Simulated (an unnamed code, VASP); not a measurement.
## Cross-check of CaF2 (Fluorite) between VASP and the unnamed code

Wanted: the spread between two codes on one cell, functional and k mesh.

Method: plane waves, with VASP 6.6.1 beside it; relaxation of cell and atoms at PBE with D3(BJ) and band structure at HSE06, in the unnamed code.

## 1. The structure

Symmetry: Fm-3m, No. 225, cubic system. Conventional cell: a = 5.462 Å, b = 5.462 Å, c = 5.462 Å, α = 90.00°, β = 90.00°, γ = 90.00°. Nearest to Ca lie 8 F at 2.37 Å. F has 4 Ca at 2.37 Å nearest. Farther neighbours and most contacts between anions are not listed.

## 2. VASP: relaxation of cell and atoms, PBE with D3(BJ)

The relaxed volume is the usual yardstick between codes: its relative difference is about their pressure difference at one cell divided by the bulk modulus.

Lines of VASP's logs that name or quote its potential files are left out.

File INCAR:

```
SYSTEM = CaF2
PREC = Accurate
ENCUT = 520
EDIFF = 1E-06
NELM = 100
ISMEAR = 0
SIGMA = 0.05
LREAL = .FALSE.
ALGO = Normal
GGA = PE
IVDW = 12
NBANDS = 18
LORBIT = 11
LWAVE = .FALSE.
LCHARG = .FALSE.
KPAR = 2
IBRION = 2
NSW = 60
ISIF = 3
EDIFFG = -0.01
```

File POSCAR:

```
CaF2
1.0
    0.0000000000      2.7310000000      2.7310000000
    2.7310000000      0.0000000000      2.7310000000
    2.7310000000      2.7310000000      0.0000000000
Ca F
1 2
Direct
    0.0000000000      0.0000000000      0.0000000000
    0.2500000000      0.2500000000      0.2500000000
    0.7500000000      0.7500000000      0.7500000000
```

File KPOINTS:

```
Automatic mesh
0
Gamma
8 8 8
0 0 0
```

The projector-augmented-wave data sets are Ca_sv and F (PBE family, release 64).

Started as:

```sh
mpirun -np 2 vasp_std
```

Numbers of over 12 decimals in the logs are rounded to 6 here.

What it wrote:

```text
[banner, memory and clock lines left out]
running    2 mpi-ranks, on    1 nodes
 distrk:  each k-point on    1 cores,    2 groups
 distr:  one band on    1 cores,    1 groups

 POSCAR found type information on POSCAR CaF
 POSCAR found :  2 types and       3 ions
 LDA part: xc-table for (Slater+PW92), standard interpolation
 POSCAR, INCAR and KPOINTS ok, starting setup
 FFT: planning ... GRIDC
 FFT: planning ... GRID_SOFT
 FFT: planning ... GRID
 WAVECAR not read
 entering main loop
       N       E                     dE             d eps       ncg     rms          rms(c)
DAV:   1     0.219023406327E+03    0.21902E+03   -0.13778E+04  1044   0.135E+03
DAV:   2    -0.742566937522E+01   -0.22645E+03   -0.22089E+03  1286   0.361E+02
DAV:   3    -0.182638188523E+02   -0.10838E+02   -0.10796E+02  1152   0.846E+01
DAV:   4    -0.186292260630E+02   -0.36541E+00   -0.36516E+00  1674   0.124E+01
DAV:   5    -0.186330205202E+02   -0.37945E-02   -0.37942E-02  1186   0.135E+00    0.802E+00
DAV:   6    -0.173035442636E+02    0.13295E+01   -0.60526E+00  1082   0.170E+01    0.305E+00
DAV:   7    -0.173057840828E+02   -0.22398E-02   -0.15216E-01  1260   0.359E+00    0.169E+00
DAV:   8    -0.173247056533E+02   -0.18922E-01   -0.38094E-02  1198   0.214E+00    0.184E-01
DAV:   9    -0.173281727522E+02   -0.34671E-02   -0.75941E-03  1290   0.634E-01    0.137E-01
DAV:  10    -0.173289180502E+02   -0.74530E-03   -0.13365E-03  1122   0.289E-01    0.191E-02
DAV:  11    -0.173289421597E+02   -0.24110E-04   -0.60575E-05  1410   0.659E-02    0.115E-02
DAV:  12    -0.173289479323E+02   -0.57725E-05   -0.15519E-05  1300   0.370E-02    0.410E-03
DAV:  13    -0.173289477799E+02    0.15235E-06   -0.42568E-06  1316   0.172E-02
   1 F= -.17798585E+02 E0= -.17798585E+02  d E =-.177986E+02
 curvature:   0.00 expect dE= 0.000E+00 dE for cont linesearch  0.000E+00
 trial: gam= 0.00000 g(F)=  0.139E-47 g(S)=  0.146E-02 ort = 0.000E+00 (trialstep = 0.100E+01)
 search vector abs. value=  0.146E-02
 bond charge predicted
       N       E                     dE             d eps       ncg     rms          rms(c)
DAV:   1    -0.173489831576E+02   -0.20035E-01   -0.34808E-01  1202   0.557E+00    0.957E-01
DAV:   2    -0.173349524674E+02    0.14031E-01   -0.62211E-02  1150   0.191E+00    0.246E-01
DAV:   3    -0.173335910587E+02    0.13614E-02   -0.25475E-03  1484   0.584E-01    0.103E-01
DAV:   4    -0.173333928595E+02    0.19820E-03   -0.14304E-03  1612   0.279E-01    0.348E-02
DAV:   5    -0.173333956172E+02   -0.27577E-05   -0.20037E-05  1170   0.425E-02    0.343E-02
DAV:   6    -0.173334181917E+02   -0.22574E-04   -0.24139E-05  1774   0.274E-02    0.238E-02
DAV:   7    -0.173334221902E+02   -0.39985E-05   -0.25493E-05  1572   0.477E-02    0.116E-02
DAV:   8    -0.173334219465E+02    0.24368E-06   -0.20702E-06  1106   0.132E-02
   2 F= -.17799104E+02 E0= -.17799104E+02  d E =-.518444E-03
 trial-energy change:   -0.000518  1 .order   -0.000537   -0.001456    0.000383
 step:   0.7817(harm=  0.7919)  dis= 0.00000  next Energy=   -17.799146 (dE=-0.560E-03)
 bond charge predicted
       N       E                     dE             d eps       ncg     rms          rms(c)
DAV:   1    -0.173333146546E+02    0.10754E-03   -0.16279E-02  1208   0.120E+00    0.207E-01
DAV:   2    -0.173326507436E+02    0.66391E-03   -0.29066E-03  1128   0.415E-01    0.544E-02
DAV:   3    -0.173325836607E+02    0.67083E-04   -0.12318E-04  1528   0.127E-01    0.223E-02
DAV:   4    -0.173325745829E+02    0.90778E-05   -0.60782E-05  1620   0.587E-02    0.700E-03
DAV:   5    -0.173325751245E+02   -0.54165E-06   -0.83549E-07   830   0.916E-03
   3 F= -.17799116E+02 E0= -.17799116E+02  d E =-.530870E-03
 curvature:  -0.39 expect dE=-0.653E-07 dE for cont linesearch -0.653E-07
 trial: gam=-0.01054 g(F)=  0.686E-48 g(S)=  0.165E-06 ort = 0.155E-04 (trialstep = 0.956E+00)
 search vector abs. value=  0.119E-09
 reached required accuracy - stopping structural energy minimisation
```

From OUTCAR (step 2):

```text
ion  position               nearest neighbor table
   1  0.000  0.000  0.000-   3 2.37   3 2.37   3 2.37   2 2.37   3 2.37   2 2.37   2 2.37   2 2.37

  LATTYP: Found a face centered cubic cell.
 ALAT       =     5.4620000000

 Subroutine GETGRP returns: Found 48 space group operations
 (whereof 48 operations were pure point group operations)

The static configuration has the point symmetry O_h .

 Found     29 irreducible k-points:

   k-points           NKPTS =     29   k-points in BZ     NKDIM =     29   number of bands    NBANDS=     18

   dimension x,y,z NGX =    30 NGY =   30 NGZ =   30
   dimension x,y,z NGXF=    60 NGYF=   60 NGZF=   60

   ENCUT  =  520.0 eV  38.22 Ry    6.18 a.u.   7.18  7.18  7.18*2*pi/ulx,y,z

   NELECT =      24.0000    total number of electrons

 k-points in reciprocal lattice and weights: Automatic mesh
   0.00000000  0.00000000  0.00000000       0.002
   0.12500000  0.00000000  0.00000000       0.016
   0.25000000  0.00000000  0.00000000       0.016
   0.37500000  0.00000000  0.00000000       0.016
   0.50000000  0.00000000  0.00000000       0.008
   0.12500000  0.12500000  0.00000000       0.012
   0.25000000  0.12500000  0.00000000       0.047
   0.37500000  0.12500000  0.00000000       0.047
   0.50000000  0.12500000  0.00000000       0.047
[...]
-0.37500000  0.50000000  0.12500000       0.023
  -0.25000000  0.50000000  0.25000000       0.012

 Edisp (eV)   -0.46568

 average (electrostatic) potential at core
       1 -45.8994       2 -76.8669       3 -76.8669

 E-fermi :  -0.7214

 k-point     1 :       0.0000    0.0000    0.0000
  band No.  band energies     occupation
    ...
      8      -3.0913      2.00000
      9      -3.0913      2.00000
     10      -1.2571      2.00000
     11      -1.2571      2.00000
     12      -1.2571      2.00000
     13       6.2382      0.00000
     14       8.1353      0.00000
     15       8.1353      0.00000
     16      10.1718      0.00000
     17      10.1718      0.00000
    ...

 k-point     2 :       0.1250    0.0000    0.0000
  band No.  band energies     occupation
    ...
      8      -3.0218      2.00000
      9      -2.9658      2.00000
     10      -1.4364      2.00000
     11      -1.3278      2.00000
     12      -1.3278      2.00000
     13       6.6365      0.00000
     14       8.1674      0.00000
     15       8.1674      0.00000
     16      10.0240      0.00000
     17      10.1326      0.00000
    ...

 k-point     3 :       0.2500    0.0000    0.0000
  band No.  band energies     occupation
    ...
      8      -2.8392      2.00000
      9      -2.6684      2.00000
     10      -1.8127      2.00000
     11      -1.5082      2.00000
     12      -1.5082      2.00000
     13       7.5403      0.00000
     14       8.2437      0.00000
     15       8.2437      0.00000
     16       9.7888      0.00000
     17      10.0380      0.00000
    ...

 Edisp (eV)   -0.46654

  Total       0.00185     0.00185     0.00185     0.00000    -0.00000     0.00000
  in kB       0.07232     0.07232     0.07232     0.00000    -0.00000     0.00000
  external pressure =        0.07 kB  Pullay stress =        0.00 kB

  energy-cutoff  :      520.00
  volume of cell :       41.01
      direct lattice vectors                 reciprocal lattice vectors
    -0.000000000  2.736964287  2.736964287    -0.182684152  0.182684152  0.182684152
     2.736964287 -0.000000000  2.736964287     0.182684152 -0.182684152  0.182684152
     2.736964287  2.736964287 -0.000000000     0.182684152  0.182684152 -0.182684152

 POSITION                                       TOTAL-FORCE (eV/Angst)
 -----------------------------------------------------------------------------------
      0.00000     -0.00000      0.00000         0.000000     -0.000000      0.000000
      1.36848      1.36848      1.36848         0.000000      0.000000      0.000000
      4.10545      4.10545      4.10545        -0.000000     -0.000000     -0.000000
 -----------------------------------------------------------------------------------
    total drift:                                0.000000     -0.000000      0.000000

  FREE ENERGIE OF THE ION-ELECTRON SYSTEM (eV)
  ---------------------------------------------------
  free  energy   TOTEN  =       -17.7991160389 eV

  energy  without entropy=      -17.7991160389  energy(sigma->0) =      -17.79911604

 reached required accuracy - stopping structural energy minimisation

 total charge
# of ion       s       p       d       tot
------------------------------------------
    1        2.020   5.869   0.213   8.103
    2        1.734   4.389   0.000   6.123
    3        1.734   4.389   0.000   6.123
--------------------------------------------------
tot          5.488  14.648   0.213  20.349

[... 3 further parts left out ...]
```

CONTCAR:

```
CaF2
   1.00000000000000
    -0.0000000000000000    2.7369642867196253    2.7369642867196253
     2.7369642867196253   -0.0000000000000000    2.7369642867196253
     2.7369642867196253    2.7369642867196253   -0.0000000000000000
  Ca              F
     1     2
Direct
     0.0000000000000000    0.0000000000000000    0.0000000000000000
     0.2500000000000000    0.2500000000000000    0.2500000000000000
     0.7500000000000000    0.7500000000000000    0.7500000000000000
```

## 3. The unnamed code: relaxation of cell and atoms, PBE with D3(BJ)

The unnamed code runs on its default PAW (the set named soft_2) files.

The same cell, functional, mesh and smearing now go to the unnamed code, which takes its cutoff from its data sets.

File input.yaml:

```yaml
crystal:
  lattice:
    - [0.0, 2.731, 2.731]
    - [2.731, 0.0, 2.731]
    - [2.731, 2.731, 0.0]
  atoms:
    - { symbol: Ca, position: [0.0, 0.0, 0.0] }
    - { symbol: F, position: [0.25, 0.25, 0.25] }
    - { symbol: F, position: [0.75, 0.75, 0.75] }
hamiltonian:
  xc: pbe
  pseudopotentials: { kind: paw }
  dispersion: d3bj
kpoints:
  mp_grid: { grid: [8, 8, 8] }
scf:
  occupations: { method: gaussian, width: 0.05 }
relax:
  f_tol: 0.01
  max_steps: 60
  cell: { stress_tol: 0.05 }
output:
  forces: true
  stress: true
  write_density: true
  write_potential: true
  elf: true
  volumetric_format: npy
```

Started as:

```sh
dft run input.yaml --threads 4 --pin off --max-ram 9216MiB --backend cpu --events-out ev --progress --plain --runs-dir out
```

What it wrote:

```text
Engine: dft, aarch64-unknown-linux-gnu
Pseudopotentials: kind: paw
Pseudopotential: Ca, paw, valence charge 10, recommended cutoff 420 eV (normal), Ca.paw
Pseudopotential: F, paw, valence charge 7, recommended cutoff 420 eV (normal), F.paw
Functional definition: PBE
  parameter kappa = 0.804
  parameter beta = 0.066725
  exchange = pbe_x(kappa = kappa, mu = beta*pi^2/3)
  correlation = pbe_c(beta = beta)
Crystal: 3 atoms, lattice volume = 40.738 Å³
Basis set: ecut = 420 eV, 821 PW (Γ), exchange–correlation on 54×54×54 points (8 copies of the dense FFT grid, shifted against one another)
Bands: 16, of which v1, the nominal top of the filled ones, is band 12 counted from 1 (11 counted from 0)
Symmetry: 48 space group operations
Space group: Fm-3m (ITA 225), of the structure as read, at distance tolerance 3.4e-5 Å
k-points: 29 of 512
Non-local potential: Ca, projectors of the file, l = 0: 3, l = 1: 2, l = 2: 2
Non-local potential: F, projectors of the file, l = 0: 2, l = 1: 2, l = 2: 1
PAW form: soft (Blöchl's): semilocal exchange-correlation on the pseudo side does not see the compensation charge
PAW one-centre angular grid: Ca, 110 points (default); XC on 64 Gauss nodes
PAW one-centre angular grid: F, 110 points (default); XC on 64 Gauss nodes
Initial density: superposition of atomic densities (neutral atoms: chi_scale 0, normalization atom), corrected by the library's trained network
Initial wavefunctions: pseudopotential atomic-orbital guess
Functional: x = pbe(κ = 0.804, μ = 0.219515), c = pbe(β = 0.066725)
SCF iter   1: F=—  HF=-3440.273119 eV  |F-HF|=—  |Δ(HF+E_count)|=         —  Δρ=9.87e-4  dr2=2.66e-4  ethr=1.77e-3  ⟨swp⟩=6.8  Hψ=2849  notcnv=0
preconditioner: auto → none  [insulator: Δε(μ)=7.307 eV  Ē_g=18.425 eV  σ=0.050 eV  W_gap=1.00  n_scr=14 (ndim 8)  ℏωp=27.3 eV  f_vac=0.118  D(μ)=0.00/eV (n_scr^D=0)  ε∞_Penn≈3.2]
SCF iter   2: F=—  HF=-3440.273508 eV  |F-HF|=—  |Δ(HF+E_count)|=   3.89e-4  Δρ=1.29e-3  dr2=4.92e-4  ethr=1.11e-6  ⟨swp⟩=2.2  Hψ=1055  notcnv=0
SCF iter   3: F=—  HF=-3440.273412 eV  |F-HF|=—  |Δ(HF+E_count)|=   9.61e-5  Δρ=4.35e-4  dr2=6.33e-5  ethr=1.11e-6  ⟨swp⟩=2.0  Hψ=638  notcnv=0
SCF iter   4: F=—  HF=-3440.273181 eV  |F-HF|=—  |Δ(HF+E_count)|=   2.31e-4  Δρ=8.68e-5  dr2=2.16e-6  ethr=2.64e-7  ⟨swp⟩=2.1  Hψ=736  notcnv=0
iter 5 did not close the SCF: its close was put off for the readings that it lacked (scf_convergence_deferred on its scf_iter line)
SCF iter   5: F=-3440.273184 eV  HF=-3440.273184 eV  |F-HF|=4.54e-8  |Δ(HF+E_count)|=   3.84e-6  Δρ=1.78e-5  dr2=7.55e-8  ethr=9.00e-9  ⟨swp⟩=2.4  Hψ=735  notcnv=0
SCF iter   6: F=-3440.273184 eV  HF=-3440.273184 eV  |F-HF|=1.18e-9  |Δ(HF+E_count)|=   8.38e-9  Δρ=2.44e-6  dr2=1.49e-9  ethr=3.14e-10  ⟨swp⟩=5.0  Hψ=2586  notcnv=0
SCF 1 converged in 6 iterations: F = -3440.273184 eV  dr2 = 1.49e-9
  greatest PAW one-centre occupation: 0.995 electrons in one spin orbital (limit 2), on the Ca atom at site 0 (counted from 0), in its partial waves of l = 0
relax step   1: F+E_penalty+E_count = -3440.27318439 eV  Δ(F+E_penalty+E_count) = +0.000e0 eV  max|allowed force component| = 4.626e-18 eV/Å  Δτ_max = 0.0000 Å  P = +0.336 GPa  Ω = 40.738 Å³  (6 SCF iters, dr2 threshold 1.00e-7 eV, accepted)
[...]
relax step   2: F+E_penalty+E_count = -3440.27286058 eV  Δ(F+E_penalty+E_count) = +3.238e-4 eV  max|allowed force component| = 1.099e-17 eV/Å  Δτ_max = 0.0000 Å  P = +0.036 GPa  Ω = 40.873 Å³  energy of the carried Pulay correction = -4.810e-4 eV  (4 SCF iters, dr2 threshold 2.83e-7 eV, accepted)
[...]
relax step   3: F+E_penalty+E_count = -3440.27338597 eV  Δ(F+E_penalty+E_count) = -5.254e-4 eV  max|allowed force component| = 1.754e-17 eV/Å  Δτ_max = 0.0000 Å  P = +0.062 GPa  Ω = 40.873 Å³  stress off target by 6.22e-2 GPa  SCF on the basis re-selected at this cell (its energy is not comparable with the rows above)  (6 SCF iters)
[...]
relax step   4: F+E_penalty+E_count = -3440.27329200 eV  Δ(F+E_penalty+E_count) = +9.397e-5 eV  max|allowed force component| = 2.737e-17 eV/Å  Δτ_max = 0.0000 Å  P = +0.003 GPa  Ω = 40.901 Å³  energy of the carried Pulay correction = -9.971e-5 eV  (4 SCF iters, dr2 threshold 9.67e-9 eV, accepted)
[...]
relax step   5: F+E_penalty+E_count = -3440.27333964 eV  Δ(F+E_penalty+E_count) = -4.764e-5 eV  max|allowed force component| = 2.274e-17 eV/Å  Δτ_max = 0.0000 Å  P = +0.005 GPa  Ω = 40.901 Å³  stress off target by 5.32e-3 GPa  SCF on the basis re-selected at this cell (its energy is not comparable with the rows above)  (6 SCF iters)
basis re-selected at this cell: Δ(F+E_penalty+E_count) = -4.764e-5 eV, ΔP = +0.002 GPa vs the last step (what re-selecting the basis moved, of the pressure what is left beyond the Pulay correction that the steps carried, after the strain that the cell walked since its last selection, with what the two solves' SCF thresholds leave and, on support functions, any second-order correction that the steps lacked; it is no m [...]
SCF converged after 6 iterations
Free energy (F): -3440.273340 eV
Harris-Foulkes:  -3440.273340 eV  (|F-HF|=2.27e-12)
Internal energy: -3440.273340 eV  (E = F + TS)
E sigma→0 (E₀):  -3440.273340 eV
Fermi energy:    6.926477 eV
--- Per-component energies (eV) ---
  E_band       = -187.457752
  E_kinetic    = 693.874115
  E_local      = -1791.965632  (includes V_loc(G=0)·N_el)
  E_nonlocal   = 210.118324
  E_hartree    = 637.967999
  E_xc         = -299.023482
  E_vxc        = -378.576359  (∫ρ·V_xc dr)
  E_paw        = -1259.573023  (= ΣΔE_a)
  E_vpaw       = -196.848308  (= ΣTr[D̂ρ^β])
  E_aug_tail   = 0.004102  (compensation charges beyond the density's cutoff)
  E_ewald      = -1631.207880
  E_disp       = -0.467862  (pairwise vdW)
  E_smearing   = -0.000000  (= −TS)
  E_closure    = 0.000000  (closes the sum)
  Σ components = -3440.273340   (vs F -3440.273340, Δ=0.00e0)
--- Forces (eV/Å), atoms counted from 1 ---
  atom   1  Ca    -0.00000000     0.00000000     0.00000000
  atom   2  F     -0.00000000     0.00000000     0.00000000
  atom   3  F      0.00000000    -0.00000000    -0.00000000
  max |Σ_I F_I| component: 5.78e-18 eV/Å
--- Stress (GPa, compression-positive) ---
        0.005321      -0.000000      -0.000000
       -0.000000       0.005321      -0.000000
       -0.000000      -0.000000       0.005321
  P = ⅓ Tr σ = 0.0053 GPa (0.053 kbar)
--- Band table (eV; the first three rows and the last of 29) ---
  k-point 0: bands = [... 8 lower, 1.1967, 3.0341, 3.0341, 3.0341, 10.5646, 12.4429, 12.4429, 14.4811]
  k-point 1: bands = [... 8 lower, 1.3227, 2.8542, 2.9626, 2.9626, 10.9630, 12.4750, 12.4750, 14.3335]
  k-point 2: bands = [... 8 lower, 1.6196, 2.4785, 2.7816, 2.7816, 11.8649, 12.5513, 12.5513, 14.0993]
  k-point 28: bands = [... 8 lower, 2.2521, 2.2521, 3.0125, 3.1984, 11.7240, 13.0158, 13.1988, 13.1988]
--- Relaxed structure (3 steps of the walk, 3 accepted, 2 SCFs on fresh bases) ---
  F+E_penalty+E_count = -3440.27333964 eV   max|allowed force component| = 2.274e-17 eV/Å   (the final SCF, on the basis selected at the relaxed cell)
  cell:  # Å, volume = 40.9013 Å³
    - [0, 2.734654, 2.734654]
    - [2.734654, 0, 2.734654]
    - [2.734654, 2.734654, 0]
  atoms:
    - { symbol: Ca, position: [0, 0, 0] }
    - { symbol: F, position: [0.25, 0.25, 0.25] }
    - { symbol: F, position: [0.75, 0.75, 0.75] }
```

Run time: 1.9 s. Hardware: 4 threads of Arm Neoverse V1, shared host; peak memory 0.31 GiB; 6.4 s of CPU time.

## 4. Comparison

Known differences besides the PAW data sets themselves: both relaxations stop at a tolerance, which leaves soft axes loose, and VASP keeps its plane-wave basis; the cutoff is 420 eV in the unnamed code and 520 eV in VASP; VASP leaves aspherical gradient terms in its spheres out (LASPH is not set), the unnamed code keeps them; the unnamed code adds a Pulay correction to the stress that steers its cell, VASP none. Total energies have different zeros and are not compared.

Both answers:

```csv
quantity,unnamed code,VASP,difference
volume (Å³),40.90,41.01,-0.25 %
"edge a after relaxation, in the typed setting (Å)",3.867,3.871,-0.09 %
```

The walks stopped with 0.01 GPa left in the unnamed code and 0.01 GPa in VASP; each walk ends within a tolerance, so the volume difference is uncertain by about these residues over the bulk modulus, most in soft cells.

[end of part 1 of 2]

[Lines on the potential files, build, host, timing and source positions are cut from VASP's logs without a mark.]

[Logs are printed without paths, hosts, clocks, repeated set-up lines and the standing remarks that a program may print on its own settings, such as how far it seeks lower states.]

[Hosts, paths, dates, database ids (printed as entryN), source tags and the programs' standing remarks are cut or masked in the printed files.]
